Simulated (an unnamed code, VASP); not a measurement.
**AlHO2 (AlHO2 monolayer (from Cmc2_1)) in two plane-wave programs**

Aim: how closely do two programs agree when they are given the same cell, functional and k mesh? Of the first pair: The structure shown is the start of the unnamed-code relaxation below; VASP solves that cell, so the two are compared at the walk's first step.

Main program and level: unnamed code; plane waves, with VASP 6.6.1 beside it; PBE.

**1. The structure**

The cell holds 8 atoms: 2 Al, 2 H and 4 O. Its edges and angles: a = 2.876 Å, b = 3.709 Å, c = 35.051 Å, α = 90.0°, β = 90.0°, γ = 90.0°. Vacuum lies along c. The height across the vacuum is the one that the program set for its solve, not the one typed.

**2. The unnamed code: relaxation, PBE**

The unnamed code runs on its PAW soft_1 files.

The two programs are compared at the cell with which this relaxation starts, whose forces are those of its first step.

Input file input.yaml:

```yaml
crystal:
  lattice:
    - [2.876, 0.0, 0.0]
    - [0.0, 3.709, 0.0]
    - [0.0, 0.0, 29.625504]
  atoms:
    - { symbol: Al, position: [0.0, 0.0, 0.4724837] }
    - { symbol: Al, position: [0.5, 0.5, 0.5275163] }
    - { symbol: H, position: [1.0, 0.3696, 0.5949436] }
    - { symbol: H, position: [0.5, 0.8696, 0.4050564] }
    - { symbol: O, position: [1.0, 0.5187, 0.4834324] }
    - { symbol: O, position: [1.0, 0.5156, 0.5694931] }
    - { symbol: O, position: [0.5, 0.0187, 0.5165676] }
    - { symbol: O, position: [0.5, 0.0156, 0.4305069] }
  periodic: [true, true, false]
basis:
  ecutwfc: 420
  xc_grid: 2
hamiltonian:
  xc: pbe
  pseudopotentials: { kind: paw, paw: { folder: soft_1 } }
kpoints:
  mp_grid: { grid: [11, 9, 1] }
scf:
  occupations: { method: fermi_dirac, width: 0.02 }
  max_iter: 100
relax:
  f_tol: 0.005
  max_steps: 60
  cell: {}
output:
  forces: true
checkpoint:
  write: "../cell.run"
  compress: false
  write_wavefunctions: false
  write_every: 100000
```

Started as:

```bash
$ dft run input.yaml --threads 32 --pin off --max-ram 84787MiB --backend cuda --events-out ev --progress --plain --runs-dir out --max-vram 78GiB
```

The log of the run:

```text
Warning: crystal.periodic: the lattice vector that does not repeat stood 0.000° off the slab's normal, 29.626 Å along it as the deck builds it. The run solves the slab on a vector along the normal, 35 [...]
crystal.periodic: the lattice vector that does not repeat stood 0.000° off the slab's normal, 29.626 Å along it as the deck builds it. The run solves the slab on a vector along the normal, 35.051 Å lo [...]
Engine: dft, aarch64-unknown-linux-gnu
[...]
Pseudopotential: Al, paw, valence charge 3, recommended cutoff 420 eV (normal), soft_1/Al.paw
Pseudopotential: H, paw, valence charge 1, recommended cutoff 420 eV (normal), soft_1/H.paw
Pseudopotential: O, paw, valence charge 6, recommended cutoff 420 eV (normal), soft_1/O.paw
Functional definition: PBE
[...]
Crystal: 8 atoms, lattice volume = 373.892 Å³
[...]
SCF 1 converged in 9 iterations: F = -3384.272209 eV  dr2 = 4.03e-9
[...]
SCF 9 converged in 5 iterations: F = -3384.504184 eV  dr2 = 7.30e-8
[...]
SCF 11 converged in 7 iterations: F = -3384.505411 eV  dr2 = 2.87e-12
[...]
basis re-selected at this cell: Δ(F+E_penalty+E_count) = -3.816e-5 eV, ΔP = +0.000 N/m vs the last step (what re-selecting the basis moved, of the pressure what is left beyond the Pulay correction tha [...]
SCF converged after 7 iterations
[...]
Free energy (F): -3384.505438 eV
[...]
Fermi energy:    -3.541839 eV
--- Per-component energies (eV) ---
[...]
--- Forces (eV/Å), atoms counted from 1 ---
[...]
--- 2D stress c σ (N/m, compression-positive) ---
[...]
P = ½ c Tr σ = -0.0035 N/m
--- Band table (eV; the first three rows and the last of 30) ---
[...]
--- Relaxed structure (11 steps of the walk, 11 accepted, 2 SCFs on fresh bases) ---
[...]
```

Wall time 12 s (1 × NVIDIA GB200 (shared by up to 2 runs) with 32 threads of Arm Neoverse V2, shared host); peak memory 1.1 GiB.

**3. VASP: single point, PBE, start cell, pair 1**

The same cell, functional, mesh and smearing now go to VASP, with its own data sets.

Lines of VASP's logs that name or quote its potential files are left out.

Input file INCAR:

```
SYSTEM = AlHO2
PREC = Accurate
ENCUT = 520
EDIFF = 1E-06
NELM = 120
ISMEAR = -1
SIGMA = 0.02
LREAL = .FALSE.
ALGO = Normal
GGA = PE
NBANDS = 24
LORBIT = 11
LWAVE = .FALSE.
LCHARG = .FALSE.
ISIF = 2
LDIPOL = .TRUE.
IDIPOL = 3
DIPOL = 0.5 0.5 0.423
LVHAR = .TRUE.
LASPH = .TRUE.
GGA_COMPAT = .FALSE.
EFERMI = MIDGAP
NELMDL = -8
KPAR = 2
```

Input file POSCAR:

```
AlHO2
1.0
    2.8760000000      0.0000000000      0.0000000000
    0.0000000000      3.7090000000      0.0000000000
    0.0000000000      0.0000000000     35.0510080000
Al H O
2 2 4
Direct
    0.0000000000      0.0000000000      0.3993608401
    0.5000000000      0.5001348072      0.4458644955
    0.0000000000      0.3696414128      0.5028671358
    0.5000000000      0.8695066056      0.3423581998
    0.0000000000      0.5187382044      0.4086045115
    0.0000000000      0.5155028310      0.4813556289
    0.5000000000      0.0187112429      0.4366208241
    0.5000000000      0.0156106767      0.3638697067
```

Input file KPOINTS:

```
Automatic mesh
0
Gamma
11 9 1
0 0 0
```

Potentials, in the order of the species: Al, H and O (PBE family, release 64).

Started as:

```bash
$ mpirun -np 2 vasp_std
```

The log of the run:

```text
[banner, memory and clock lines left out]
running    2 mpi-ranks, on    1 nodes
 distrk:  each k-point on    1 cores,    2 groups
 distr:  one band on    1 cores,    1 groups

 POSCAR found type information on POSCAR AlH O
 POSCAR found :  3 types and       8 ions
 LDA part: xc-table for (Slater+PW92), standard interpolation
 POSCAR, INCAR and KPOINTS ok, starting setup
 FFT: planning ... GRIDC
 FFT: planning ... GRID_SOFT
 FFT: planning ... GRID
 WAVECAR not read
 entering main loop
       N       E                     dE             d eps       ncg     rms          rms(c)
DAV:   1     0.287194869597E+03    0.28719E+03   -0.12505E+04  1680   0.982E+02
DAV:   2    -0.953016961717E+01   -0.29673E+03   -0.27616E+03  2280   0.240E+02
DAV:   3    -0.578215644221E+02   -0.48291E+02   -0.48059E+02  1896   0.111E+02
DAV:   4    -0.588739693088E+02   -0.10524E+01   -0.10506E+01  1864   0.201E+01
DAV:   5    -0.588912380980E+02   -0.17269E-01   -0.17262E-01  1848   0.242E+00
DAV:   6    -0.588917171202E+02   -0.47902E-03   -0.47895E-03  1888   0.431E-01
DAV:   7    -0.588917334393E+02   -0.16319E-04   -0.16319E-04  1880   0.724E-02
DAV:   8    -0.588917341013E+02   -0.66197E-06   -0.66199E-06  1816   0.150E-02    0.152E+01
DAV:   9    -0.523310107707E+02    0.65607E+01   -0.22689E+01  1808   0.289E+01    0.539E+00
DAV:  10    -0.521980105844E+02    0.13300E+00   -0.20031E+00  1872   0.658E+00    0.326E+00
DAV:  11    -0.520069425253E+02    0.19107E+00   -0.19912E-01  1888   0.354E+00    0.123E+00
DAV:  12    -0.518860587683E+02    0.12088E+00   -0.11466E-01  1912   0.279E+00    0.316E-01
DAV:  13    -0.518631645766E+02    0.22894E-01   -0.68630E-02  1760   0.185E+00    0.362E-01
DAV:  14    -0.518593396548E+02    0.38249E-02   -0.81508E-03  1696   0.549E-01    0.244E-01
[...]
DAV:  22    -0.518575005851E+02   -0.30984E-03   -0.34254E-05  1568   0.263E-02    0.593E-03
DAV:  23    -0.518575962731E+02   -0.95688E-04   -0.84197E-06  1632   0.177E-02    0.217E-03
DAV:  24    -0.518576623924E+02   -0.66119E-04   -0.21668E-06  1240   0.726E-03    0.126E-03
DAV:  25    -0.518576803533E+02   -0.17961E-04   -0.65328E-07  1080   0.496E-03    0.633E-04
DAV:  26    -0.518576907062E+02   -0.10353E-04   -0.26639E-07  1056   0.261E-03    0.602E-04
DAV:  27    -0.518576919612E+02   -0.12551E-05   -0.66852E-08  1064   0.145E-03    0.426E-04
DAV:  28    -0.518576929911E+02   -0.10299E-05   -0.14403E-07  1056   0.308E-03    0.554E-04
DAV:  29    -0.518576930189E+02   -0.27755E-07   -0.25777E-08  1144   0.119E-03
   1 F= -.51857693E+02 E0= -.51857693E+02  d E =0.000000E+00
```

Hardware: 2 MPI ranks of Intel Xeon Platinum 8488C (Sapphire Rapids), shared host.

Parts of OUTCAR (step 3):

```text
ion  position               nearest neighbor table
   1  0.000  0.000  0.399-   5 1.81   8 1.90   8 1.90   7 1.94   7 1.94   5 1.95   2 2.86   2 2.86
                             2 2.86   2 2.86
   2  0.500  0.500  0.446-   7 1.81   6 1.90   6 1.90   5 1.94   5 1.94   7 1.95   1 2.86   1 2.86
                             1 2.86   1 2.86
   3  0.000  0.370  0.503-   6 0.93
   4  0.500  0.870  0.342-   8 0.93
   5  0.000  0.519  0.409-   1 1.81   2 1.94   2 1.94   1 1.95
   6  0.000  0.516  0.481-   3 0.93   2 1.90   2 1.90
   7  0.500  0.019  0.437-   2 1.81   1 1.94   1 1.94   2 1.95
   8  0.500  0.016  0.364-   4 0.93   1 1.90   1 1.90

  LATTYP: Found a simple orthorhombic cell.
 ALAT       =     2.8760000000
 B/A-ratio  =     1.2896383866
 C/A-ratio  =    12.1874158554

 Subroutine GETGRP returns: Found  2 space group operations
 (whereof  2 operations were pure point group operations)

The static configuration has the point symmetry C_1h.

 Found     30 irreducible k-points:

   k-points           NKPTS =     30   k-points in BZ     NKDIM =     30   number of bands    NBANDS=     24

   dimension x,y,z NGX =    24 NGY =   28 NGZ =  270
   dimension x,y,z NGXF=    48 NGYF=   56 NGZF=  540

   ENCUT  =  520.0 eV  38.22 Ry    6.18 a.u.   5.35  6.90 65.17*2*pi/ulx,y,z

   NELECT =      32.0000    total number of electrons

 k-points in reciprocal lattice and weights: Automatic mesh
   0.00000000  0.00000000  0.00000000       0.010
   0.09090909  0.00000000  0.00000000       0.020
   0.18181818  0.00000000  0.00000000       0.020
   0.27272727  0.00000000  0.00000000       0.020
   0.36363636  0.00000000  0.00000000       0.020
   0.45454545  0.00000000  0.00000000       0.020
   0.00000000  0.11111111  0.00000000       0.020
   0.09090909  0.11111111  0.00000000       0.040
   0.18181818  0.11111111  0.00000000       0.040
[...]
0.36363636  0.44444444  0.00000000       0.040
   0.45454545  0.44444444  0.00000000       0.040

 dipolmoment           0.000000      0.000000     -0.000070 electrons x Angstroem

 average (electrostatic) potential at core
       1 -81.2741       2 -81.2745       3 -42.8159       4 -42.8066       5 -76.7030
       6 -77.6997       7 -76.7026       8 -77.6992

 E-fermi :  -1.5584

 k-point     1 :       0.0000    0.0000    0.0000
  band No.  band energies     occupation
    ...
     12      -5.2993      2.00000
     13      -4.9218      2.00000
     14      -4.5793      2.00000
     15      -4.2397      2.00000
     16      -3.5113      2.00000
     17       0.3945      0.00000
     18       0.6413      0.00000
     19       1.4394      0.00000
     20       1.6158      0.00000
     21       1.8665      0.00000
    ...

 k-point     2 :       0.0909    0.0000    0.0000
  band No.  band energies     occupation
    ...
     12      -5.3485      2.00000
     13      -5.1167      2.00000
     14      -4.4795      2.00000
     15      -4.3178      2.00000
     16      -3.7669      2.00000
     17       0.5771      0.00000
     18       0.7857      0.00000
     19       1.5908      0.00000
     20       1.7661      0.00000
     21       2.0246      0.00000
    ...

 k-point     3 :       0.1818    0.0000    0.0000
  band No.  band energies     occupation
    ...
     12      -5.5219      2.00000
     13      -5.2974      2.00000
     14      -4.5237      2.00000
     15      -4.3773      2.00000
     16      -4.2768      2.00000
     17       1.0612      0.00000
     18       1.2073      0.00000
     19       2.0431      0.00000
     20       2.2155      0.00000
     21       2.4865      0.00000
    ...

  Total        1.6679906      3.1241802      3.0337060      0.0000000     -0.0155470      0.0000000
  in kB        7.1475626     13.3875293     12.9998352      0.0000000     -0.0666211      0.0000000
  external PRESSURE =      11.1783090 kB  Pullay stress =       0.0000000 kB

  energy-cutoff  :      520.00
  volume of cell :      373.89
      direct lattice vectors                 reciprocal lattice vectors
     2.876000000  0.000000000  0.000000000     0.347705146  0.000000000  0.000000000
     0.000000000  3.709000000  0.000000000     0.000000000  0.269614451  0.000000000
     0.000000000  0.000000000 35.051008000     0.000000000  0.000000000  0.028529850

 POSITION                                       TOTAL-FORCE (eV/Angst)
 -----------------------------------------------------------------------------------
      0.00000      0.00000     13.99800         0.000000      0.920706     -0.517826
      1.43800      1.85500     15.62800         0.000000      0.908711      0.517870
      0.00000      1.37100     17.62600         0.000000     -1.458065      1.751859
      1.43800      3.22500     12.00000         0.000000     -1.439123     -1.723278
      0.00000      1.92400     14.32200         0.000000     -0.952647      0.207661
      0.00000      1.91200     16.87200         0.000000      1.493362     -1.776642
      1.43800      0.06940     15.30400         0.000000     -0.945249     -0.206596
      1.43800      0.05790     12.75400         0.000000      1.472306      1.746952
 -----------------------------------------------------------------------------------
    total drift:                                0.000000     -0.000268      0.000694

  FREE ENERGIE OF THE ION-ELECTRON SYSTEM (eV)
  ---------------------------------------------------
  free  energy   TOTEN  =       -51.8576930189 eV

  energy  without entropy=      -51.8576930189  energy(sigma->0) =      -51.85769302

 vacuum level on the upper side and lower side of the slab         1.440         1.441

 total charge
# of ion       s       p       d       tot
------------------------------------------
    1        0.307   0.398   0.000   0.705
    2        0.307   0.398   0.000   0.705
    3        0.671   0.159   0.000   0.831
    4        0.671   0.159   0.000   0.830
    5        1.550   3.643   0.000   5.193
    6        1.551   3.678   0.000   5.229
    7        1.550   3.643   0.000   5.193
    8        1.551   3.677   0.000   5.229
--------------------------------------------------
tot          8.158  15.757   0.000  23.915

[... 3 further parts left out ...]
```

**4. Side by side**

Known differences besides the potentials themselves: the unnamed code cuts the interaction across the vacuum, VASP repeats the sheet with a dipole correction (LDIPOL); the cutoff is 420 eV in the unnamed code and 520 eV in VASP. Total energies have different zeros and are not compared.

Forces (eV/Å; atoms numbered as in POSCAR):

```
atom        unnamed x, y, z           VASP x, y, z
 Al1   0.000, 0.894, -0.488   0.000, 0.921, -0.518
 Al2    0.000, 0.894, 0.488    0.000, 0.909, 0.518
  H3   0.000, -1.352, 1.577   0.000, -1.458, 1.752
  H4  0.000, -1.352, -1.577  0.000, -1.439, -1.723
  O5   0.000, -0.946, 0.210   0.000, -0.953, 0.208
  O6   0.000, 1.404, -1.602   0.000, 1.493, -1.777
  O7  0.000, -0.946, -0.210  0.000, -0.945, -0.207
  O8    0.000, 1.404, 1.602    0.000, 1.472, 1.747
```

The forces differ by 76 meV/Å r.m.s., which is 7.4 % of the r.m.s. force of 1.019 eV/Å (both taken over all components). Where the cell holds vacuum, a pressure given here is an average over it and none of the material.

**5. The unnamed code: relaxation, PBE**

This run makes the geometry at which the two programs are then compared.

The structure compared here is the end of the unnamed-code relaxation.

This is the run of step 2 again, met here at its other cell.

**6. VASP: single point, PBE, relaxed cell, pair 2**

The same cell, functional, mesh and smearing now go to VASP, with its own data sets.

INCAR is that of step 3.

Input file POSCAR:

```
AlHO2
1.0
    2.9087010745      0.0000000000      0.0000000000
    0.0000000000      3.6828177799      0.0000000000
    0.0000000000      0.0000000000     35.0510080063
Al H O
2 2 4
Direct
    0.0000000000      0.0290057946      0.3983439908
    0.5000000000      0.5290057946      0.4468671938
    0.0000000000      0.3173355127      0.4986141853
    0.5000000000      0.8173355127      0.3465969994
    0.0000000000      0.5274902636      0.4084430057
    0.0000000000      0.5300684291      0.4822902373
    0.5000000000      0.0274902636      0.4367681790
    0.5000000000      0.0300684291      0.3629209474
```

KPOINTS is that of step 3.

Started as:

```bash
$ mpirun -np 2 vasp_std
```

The log of the run:

```text
[... set-up lines as in an earlier step ...]
 entering main loop
       N       E                     dE             d eps       ncg     rms          rms(c)
DAV:   1     0.298572859959E+03    0.29857E+03   -0.12212E+04  1624   0.980E+02
DAV:   2    -0.505253762632E+01   -0.30363E+03   -0.28515E+03  2256   0.240E+02
DAV:   3    -0.574028745651E+02   -0.52350E+02   -0.52100E+02  1872   0.115E+02
DAV:   4    -0.586043955885E+02   -0.12015E+01   -0.11994E+01  1808   0.215E+01
[...]
DAV:  26    -0.520971128086E+02   -0.54159E-05   -0.17253E-07  1088   0.273E-03    0.355E-04
DAV:  27    -0.520971138678E+02   -0.10592E-05   -0.22025E-07  1160   0.328E-03    0.782E-04
DAV:  28    -0.520971142569E+02   -0.38910E-06   -0.53216E-08  1080   0.217E-03
   1 F= -.52097114E+02 E0= -.52097114E+02  d E =0.000000E+00
```

Parts of OUTCAR (step 6):

```text
  Total       -0.0431645      0.0104980      0.0284342      0.0000000      0.0000000      0.0000000
  in kB       -0.1841865      0.0447959      0.1213309      0.0000000      0.0000000      0.0000000
  external PRESSURE =      -0.0060199 kB  Pullay stress =       0.0000000 kB

 POSITION                                       TOTAL-FORCE (eV/Angst)
 -----------------------------------------------------------------------------------
      0.00000      0.10682     13.96236         0.000000      0.018486     -0.022913
      1.45435      1.94823     15.66315         0.000000      0.018486      0.022913
      0.00000      1.16869     17.47693         0.000000     -0.073229      0.076124
      1.45435      3.01010     12.14857         0.000000     -0.073229     -0.076124
      0.00000      1.94265     14.31634         0.000000      0.003155     -0.004508
      0.00000      1.95215     16.90476         0.000000      0.051588     -0.070280
      1.45435      0.10124     15.30916         0.000000      0.003155      0.004508
      1.45435      0.11074     12.72075         0.000000      0.051588      0.070280
 -----------------------------------------------------------------------------------
    total drift:                                0.000000     -0.000388     -0.000211

  FREE ENERGIE OF THE ION-ELECTRON SYSTEM (eV)
  ---------------------------------------------------
  free  energy   TOTEN  =       -52.0971142569 eV

  energy  without entropy=      -52.0971142569  energy(sigma->0) =      -52.09711426

[... 1 part as in an earlier step ...]

[... 2 further parts left out ...]
[key lines of the parts left out:]
E-fermi :  -1.9391
```

**7. Comparison**

The two programs side by side:

```
              quantity  unnamed  VASP  difference
gap on the k mesh (eV)   4.228  4.219      +0.009
```

Forces (eV/Å; atoms numbered as in POSCAR):

```
atom        unnamed x, y, z           VASP x, y, z
 Al1  0.000, -0.001, -0.002   0.000, 0.018, -0.023
 Al2   0.000, -0.001, 0.002    0.000, 0.018, 0.023
  H3   0.000, -0.001, 0.001   0.000, -0.073, 0.076
  H4  0.000, -0.001, -0.001  0.000, -0.073, -0.076
  O5    0.000, 0.001, 0.000   0.000, 0.003, -0.005
  O6    0.000, 0.002, 0.000   0.000, 0.052, -0.070
  O7    0.000, 0.001, 0.000    0.000, 0.003, 0.005
  O8    0.000, 0.002, 0.000    0.000, 0.052, 0.070
```

The forces differ by 40 meV/Å r.m.s., where the r.m.s. force is 0.001 eV/Å in the unnamed code and 0.040 eV/Å in VASP: the atoms lie near their places of rest in the unnamed code, so a percentage would say little (all taken over all components). A gap on the mesh is an upper bound, since the band edges may lie between its points. Where the cell holds vacuum, a pressure given here is an average over it and none of the material.

**8. What came out**

```json
{"r.m.s. force difference (single point, PBE, start cell, pair 1)": "7.4 % of the r.m.s. force", "r.m.s. force difference (single point, PBE, relaxed cell, pair 2)": "40 meV/Å"}
```

What this shows: The r.m.s. force difference is 40 meV/Å (single point, PBE, relaxed cell, pair 2), beyond the 12 meV/Å picked in this series as the mark of a large difference. What causes the difference of the single point, PBE, start cell, pair 1 pair stays open here. What causes the difference of the single point, PBE, relaxed cell, pair 2 pair stays open here. Such differences can come from data sets, numerical settings and the points named under the comparisons, not from the functional's error against experiment.

[Lines on the potential files, build, host, timing and source positions are cut from VASP's logs without a mark.]

[Logs are printed without paths, hosts, clocks, repeated set-up lines and the standing remarks that a program may print on its own settings, such as how far it seeks lower states.]

[Hosts, paths, dates, database ids (printed as entryN), source tags and the programs' standing remarks are cut or masked in the printed files.]

[VASP runs that did not converge can be left out without a line of their own.]
